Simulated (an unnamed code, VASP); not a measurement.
**K2BeF4 (Pnma) in two plane-wave programs**

Wanted: the spread between two codes on one cell, functional and k mesh. Of the first pair: The structure shown is the start of the unnamed-code relaxation below; VASP solves that cell, so the two are compared at the walk's first step.

Program: the unnamed code. Level of theory: plane waves, with VASP 6.6.1 beside it; PBEsol. Results are calculated unless marked as measured.

## 1. Starting point

It takes space group Pnma (No. 62, orthorhombic). Conventional cell: a = 7.258 Å, b = 5.620 Å, c = 9.799 Å, α = 90.00°, β = 90.00°, γ = 90.00°. K has 9 F at 2.62 to 3.00 Å nearest. Nearest to K lie 11 F at 2.64 to 3.34 Å and 4 Be at 3.08 to 3.38 Å. Nearest to Be lie 4 F at 1.54 to 1.56 Å. Nearest to F lie 1 Be at 1.55 Å and 5 K at 2.62 to 3.01 Å. F has 1 Be at 1.54 Å and 5 K at 2.64 to 3.34 Å nearest. Nearest to F lie 1 Be at 1.56 Å and 5 K at 2.65 to 2.93 Å. Farther neighbours and most contacts between anions are not listed.

## 2. The unnamed code: relaxation, PBEsol

The unnamed code runs on its default PAW (the set named soft_2) files.

The two programs are compared at the cell with which this relaxation starts, whose forces are those of its first step.

input.yaml

```yaml
crystal:
  lattice:
    - [7.258395, 0.0, 0.0]
    - [0.0, 5.6200881, 0.0]
    - [0.0, 0.0, 9.7993678]
  atoms:
    - { symbol: K, position: [0.48852498, 0.25, 0.8091096] }
    - { symbol: K, position: [0.51147502, 0.75, 0.1908904] }
    - { symbol: K, position: [0.01147502, 0.75, 0.3091096] }
    - { symbol: K, position: [0.98852498, 0.25, 0.6908904] }
    - { symbol: K, position: [0.6562821, 0.25, 0.40962654] }
    - { symbol: K, position: [0.3437179, 0.75, 0.59037346] }
    - { symbol: K, position: [0.8437179, 0.75, 0.90962654] }
    - { symbol: K, position: [0.1562821, 0.25, 0.09037346] }
    - { symbol: Be, position: [0.73262714, 0.25, 0.08182351] }
    - { symbol: Be, position: [0.26737286, 0.75, 0.91817649] }
    - { symbol: Be, position: [0.76737286, 0.75, 0.58182351] }
    - { symbol: Be, position: [0.23262714, 0.25, 0.41817649] }
    - { symbol: F, position: [0.80746899, 0.47493264, 0.1548395] }
    - { symbol: F, position: [0.19253101, 0.97493264, 0.8451605] }
    - { symbol: F, position: [0.69253101, 0.97493264, 0.6548395] }
    - { symbol: F, position: [0.30746899, 0.47493264, 0.3451605] }
    - { symbol: F, position: [0.30746899, 0.02506736, 0.3451605] }
    - { symbol: F, position: [0.69253101, 0.52506736, 0.6548395] }
    - { symbol: F, position: [0.19253101, 0.52506736, 0.8451605] }
    - { symbol: F, position: [0.80746899, 0.02506736, 0.1548395] }
    - { symbol: F, position: [0.01986683, 0.25, 0.41621622] }
    - { symbol: F, position: [0.98013317, 0.75, 0.58378378] }
    - { symbol: F, position: [0.48013317, 0.75, 0.91621622] }
    - { symbol: F, position: [0.51986683, 0.25, 0.08378378] }
    - { symbol: F, position: [0.31204836, 0.25, 0.56652927] }
    - { symbol: F, position: [0.68795164, 0.75, 0.43347073] }
    - { symbol: F, position: [0.18795164, 0.75, 0.06652927] }
    - { symbol: F, position: [0.81204836, 0.25, 0.93347073] }
basis:
  ecutwfc: 420
  xc_grid: 2
hamiltonian:
  xc: pbesol
kpoints:
  mp_grid: { grid: [4, 5, 3] }
scf:
  occupations: { method: fermi_dirac, width: 0.01 }
  max_iter: 150
output:
  forces: true
  stress: true
relax:
  f_tol: 0.01
  max_steps: 60
  cell: {}
checkpoint:
  write: "../pbesol.run"
  compress: false
  write_wavefunctions: false
  write_every: 100000
```

Command:

```sh
$ dft run input.yaml --threads 4 --pin off --max-ram 6594MiB --backend cpu --events-out ev --progress --plain --runs-dir out
```

Numbers of over 12 decimals in the logs are rounded to 6 here.

The program printed:

```text
Engine: dft, x86_64-unknown-linux-gnu
Pseudopotentials: kind: paw
Pseudopotential: K, paw, valence charge 9, recommended cutoff 420 eV (normal), K.paw
Pseudopotential: Be, paw, valence charge 2, recommended cutoff 420 eV (normal), Be.paw
Pseudopotential: F, paw, valence charge 7, recommended cutoff 420 eV (normal), F.paw
Functional definition: PBEsol
  exchange = pbesol_x
  correlation = pbesol_c
Crystal: 28 atoms, lattice volume = 399.744 Å³
Basis set: ecut = 420 eV, 7823 PW (Γ), exchange–correlation on 100×80×144 points (8 copies of the dense FFT grid, shifted against one another)
Bands: 124, of which v1, the nominal top of the filled ones, is band 96 counted from 1 (95 counted from 0)
Symmetry: 8 space group operations
Space group: Pnma (ITA 62), of the structure as read, at distance tolerance 7.4e-5 Å
k-points: 18 of 60
Non-local potential: K, projectors of the file, l = 0: 3, l = 1: 2, l = 2: 2
Non-local potential: Be, projectors of the file, l = 0: 2, l = 1: 2, l = 2: 1
Non-local potential: F, projectors of the file, l = 0: 2, l = 1: 2, l = 2: 1
PAW form: soft (Blöchl's): semilocal exchange-correlation on the pseudo side does not see the compensation charge
PAW frozen core: K, regenerated for the run's functional, and the local potential with it (the file was generated under x = pbe(κ = 0.804, μ = 0.219515), c = pbe(β = 0.066725))
PAW frozen core: Be, regenerated for the run's functional, and the local potential with it (the file was generated under x = pbe(κ = 0.804, μ = 0.219515), c = pbe(β = 0.066725))
PAW frozen core: F, regenerated for the run's functional, and the local potential with it (the file was generated under x = pbe(κ = 0.804, μ = 0.219515), c = pbe(β = 0.066725))
PAW one-centre angular grid: K, 110 points (default); XC on 64 Gauss nodes
PAW one-centre angular grid: Be, 110 points (default); XC on 64 Gauss nodes
PAW one-centre angular grid: F, 110 points (default); XC on 64 Gauss nodes
Initial density: superposition of atomic densities (neutral atoms: chi_scale 0, normalization atom), corrected by the library's trained network
Initial wavefunctions: pseudopotential atomic-orbital guess
Functional: x = pbesol(κ = 0.804, μ = 0.123457), c = pbesol(β = 0.046)
SCF iter   1: F=—  HF=-25338.238589 eV  |F-HF|=—  |Δ(HF+E_count)|=         —  Δρ=1.17e-2  dr2=3.32e-1  ethr=1.77e-3  ⟨swp⟩=6.8  Hψ=10256  notcnv=0  defer=145
preconditioner: auto → Resta (q_TF=auto, 2.414 Å⁻¹)  ε∞=2.8  [insulator: Δε(μ)=6.984 eV  Ē_g=18.983 eV  σ=0.010 eV  W_gap=1.00  n_scr=94 (ndim 8)  ℏωp=25.7 eV  f_vac=0.069  D(μ)=0.00/eV (n_scr^D=0)  ε∞_Penn≈2.8]
SCF iter   2: F=—  HF=-25338.138831 eV  |F-HF|=—  |Δ(HF+E_count)|=   9.98e-2  Δρ=2.18e-3  dr2=7.93e-3  ethr=1.73e-4  ⟨swp⟩=2.0  Hψ=4253  notcnv=0  defer=408
SCF iter   3: F=—  HF=-25338.137371 eV  |F-HF|=—  |Δ(HF+E_count)|=   1.46e-3  Δρ=7.49e-4  dr2=1.51e-3  ethr=4.13e-6  ⟨swp⟩=2.0  Hψ=2784  notcnv=0  defer=408
SCF iter   4: F=—  HF=-25338.137603 eV  |F-HF|=—  |Δ(HF+E_count)|=   2.31e-4  Δρ=1.47e-4  dr2=7.30e-5  ethr=7.86e-7  ⟨swp⟩=2.0  Hψ=3572  notcnv=0  defer=408
SCF iter   5: F=—  HF=-25338.136960 eV  |F-HF|=—  |Δ(HF+E_count)|=   6.42e-4  Δρ=3.42e-5  dr2=3.06e-6  ethr=3.80e-8  ⟨swp⟩=2.0  Hψ=3544  notcnv=0  defer=408
SCF iter   6: F=—  HF=-25338.136963 eV  |F-HF|=—  |Δ(HF+E_count)|=   2.87e-6  Δρ=2.14e-5  dr2=1.08e-6  ethr=1.59e-9  ⟨swp⟩=2.0  Hψ=3408  notcnv=0  defer=408
SCF iter   7: F=-25338.136963 eV  HF=-25338.136963 eV  |F-HF|=2.51e-8  |Δ(HF+E_count)|=   1.92e-7  Δρ=3.28e-6  dr2=4.00e-8  ethr=5.21e-11  ⟨swp⟩=2.0  Hψ=7106  notcnv=0
SCF 1 converged in 7 iterations: F = -25338.136963 eV  dr2 = 4.00e-8
  greatest PAW one-centre occupation: 0.987 electrons in one spin orbital (limit 2), on the K atom at site 3 (counted from 0), in its partial waves of l = 0
relax step   1: F+E_penalty+E_count = -25338.13696349 eV  Δ(F+E_penalty+E_count) = +0.000e0 eV  max|allowed force component| = 3.554e-2 eV/Å  Δτ_max = 0.0000 Å  P = +0.412 GPa  Ω = 399.744 Å³  (7 SCF iters, dr2 threshold 1.00e-7 eV, accepted)
[...]
relax step   6: F+E_penalty+E_count = -25338.14450205 eV  Δ(F+E_penalty+E_count) = +2.106e-3 eV  max|allowed force component| = 5.167e-3 eV/Å  Δτ_max = 0.0056 Å  P = +0.004 GPa  Ω = 404.538 Å³  energy of the carried Pulay correction = -2.371e-3 eV  (7 SCF iters, dr2 threshold 2.61e-8 eV, accepted)
[...]
relax step   7: F+E_penalty+E_count = -25338.14678364 eV  Δ(F+E_penalty+E_count) = -2.282e-3 eV  max|allowed force component| = 5.157e-3 eV/Å  Δτ_max = 0.0000 Å  P = +0.010 GPa  Ω = 404.538 Å³  stress off target by 1.90e-2 GPa  SCF on the basis re-selected at this cell (its energy is not comparable with the rows above)  (5 SCF iters)
basis re-selected at this cell: Δ(F+E_penalty+E_count) = -2.282e-3 eV, ΔP = +0.006 GPa vs the last step (what re-selecting the basis moved, of the pressure what is left beyond the Pulay correction that the steps carried, after the strain that the cell walked since its last selection, with what the two solves' SCF thresholds leave and, on support functions, any second-order correction that the steps lacked; it is no m [...]
SCF converged after 5 iterations
Free energy (F): -25338.146784 eV
Harris-Foulkes:  -25338.146784 eV  (|F-HF|=5.09e-11)
Internal energy: -25338.146784 eV  (E = F + TS)
E sigma→0 (E₀):  -25338.146784 eV
Fermi energy:    4.655539 eV
--- Per-component energies (eV) ---
  E_band       = -1379.431532
  E_kinetic    = 5431.047053
  E_local      = -13676.985900  (includes V_loc(G=0)·N_el)
  E_nonlocal   = 1307.687960
  E_hartree    = 4940.603474
  E_xc         = -2412.731392
  E_vxc        = -3025.843557  (∫ρ·V_xc dr)
  E_paw        = -9424.456311  (= ΣΔE_a)
  E_vpaw       = -1296.576825  (= ΣTr[D̂ρ^β])
  E_aug_tail   = 0.032737  (compensation charges beyond the density's cutoff)
  E_ewald      = -11504.924693
  E_core_change = 1.580289  (= ΣΔE_core)
  E_smearing   = -0.000000  (= −TS)
  E_closure    = 0.000000  (closes the sum)
  Σ components = -25338.146784   (vs F -25338.146784, Δ=0.00e0)
--- Forces (eV/Å), atoms counted from 1 ---
  atom   1  K     -0.00031301    -0.00000000    -0.00289045
  atom   2  K      0.00031301     0.00000000     0.00289045
  atom   3  K      0.00031301    -0.00000000    -0.00289045
  atom   4  K     -0.00031301     0.00000000     0.00289045
  atom   5  K     -0.00260144     0.00000000     0.00226083
  atom   6  K      0.00260144    -0.00000000    -0.00226083
  atom   7  K      0.00260144    -0.00000000     0.00226083
  atom   8  K     -0.00260144     0.00000000    -0.00226083
  atom   9  Be     0.00470921    -0.00000000     0.00515727
  atom  10  Be    -0.00470921     0.00000000    -0.00515727
  atom  11  Be    -0.00470921     0.00000000     0.00515727
  atom  12  Be     0.00470921    -0.00000000    -0.00515727
  atom  13  F     -0.00005959     0.00098556    -0.00168020
  atom  14  F      0.00005959     0.00098556     0.00168020
  atom  15  F      0.00005959     0.00098556    -0.00168020
  atom  16  F     -0.00005959     0.00098556     0.00168020
  atom  17  F     -0.00005959    -0.00098556     0.00168020
  atom  18  F      0.00005959    -0.00098556    -0.00168020
  atom  19  F      0.00005959    -0.00098556     0.00168020
  atom  20  F     -0.00005959    -0.00098556    -0.00168020
  atom  21  F      0.00077918     0.00000000     0.00473791
  atom  22  F     -0.00077918    -0.00000000    -0.00473791
  atom  23  F     -0.00077918     0.00000000     0.00473791
  atom  24  F      0.00077918    -0.00000000    -0.00473791
  atom  25  F     -0.00228209     0.00000000    -0.00156818
  atom  26  F      0.00228209    -0.00000000     0.00156818
  atom  27  F      0.00228209    -0.00000000    -0.00156818
  atom  28  F     -0.00228209     0.00000000     0.00156818
  max |Σ_I F_I| component: 8.67e-19 eV/Å
--- Stress (GPa, compression-positive) ---
        0.019025      -0.000000      -0.000000
       -0.000000       0.010587      -0.000000
       -0.000000      -0.000000      -0.000686
  P = ⅓ Tr σ = 0.0096 GPa (0.096 kbar)
--- Relaxed structure (5 steps of the walk, 5 accepted, 2 SCFs on fresh bases) ---
  F+E_penalty+E_count = -25338.14678364 eV   max|allowed force component| = 5.157e-3 eV/Å   (the final SCF, on the basis selected at the relaxed cell)
  cell:  # Å, volume = 404.5382 Å³
    - [7.265923, 0, 0]
    - [0, 5.646071, 3.4056010634965896e-18]
    - [0, 5.9381164151633565e-18, 9.861035]
  atoms:
    - { symbol: K, position: [0.488570, 0.250000, 0.808317] }
    - { symbol: K, position: [0.511430, 0.750000, 0.191683] }
    - { symbol: K, position: [0.011430, 0.750000, 0.308317] }
    - { symbol: K, position: [0.988570, 0.250000, 0.691683] }
    - { symbol: K, position: [0.657685, 0.250000, 0.410852] }
    - { symbol: K, position: [0.342315, 0.750000, 0.589148] }
    - { symbol: K, position: [0.842315, 0.750000, 0.910852] }
    - { symbol: K, position: [0.157685, 0.250000, 0.089148] }
    - { symbol: Be, position: [0.732075, 0.250000, 0.079869] }
    - { symbol: Be, position: [0.267925, 0.750000, 0.920131] }
    - { symbol: Be, position: [0.767925, 0.750000, 0.579869] }
    - { symbol: Be, position: [0.232075, 0.250000, 0.420131] }
    - { symbol: F, position: [0.807603, 0.474475, 0.152316] }
    - { symbol: F, position: [0.192397, 0.974475, 0.847684] }
    - { symbol: F, position: [0.692397, 0.974475, 0.652316] }
    - { symbol: F, position: [0.307603, 0.474475, 0.347684] }
    - { symbol: F, position: [0.307603, 0.025525, 0.347684] }
    - { symbol: F, position: [0.692397, 0.525525, 0.652316] }
    - { symbol: F, position: [0.192397, 0.525525, 0.847684] }
    - { symbol: F, position: [0.807603, 0.025525, 0.152316] }
    - { symbol: F, position: [0.019563, 0.250000, 0.417566] }
    - { symbol: F, position: [0.980437, 0.750000, 0.582434] }
    - { symbol: F, position: [0.480437, 0.750000, 0.917566] }
    - { symbol: F, position: [0.519563, 0.250000, 0.082434] }
    - { symbol: F, position: [0.309901, 0.250000, 0.568185] }
    - { symbol: F, position: [0.690099, 0.750000, 0.431815] }
    - { symbol: F, position: [0.190099, 0.750000, 0.068185] }
    - { symbol: F, position: [0.809901, 0.250000, 0.931815] }
```

Wall time 70 s (4 threads of Intel Xeon Platinum 8488C (Sapphire Rapids), shared host); peak memory 1.7 GiB.

The column dr2 measures how far the density is from self-consistency, as an energy; F and HF (Harris–Foulkes) agree once it is small.

(Part 1 of 3 ends here.)

[Lines on the potential files, build, host, timing and source positions are cut from VASP's logs without a mark.]

[Logs are printed without paths, hosts, clocks, repeated set-up lines and the standing remarks that a program may print on its own settings, such as how far it seeks lower states.]

[Hosts, paths, dates, database ids (printed as entryN), source tags and the programs' standing remarks are cut or masked in the printed files.]

[VASP runs that did not converge can be left out without a line of their own.]
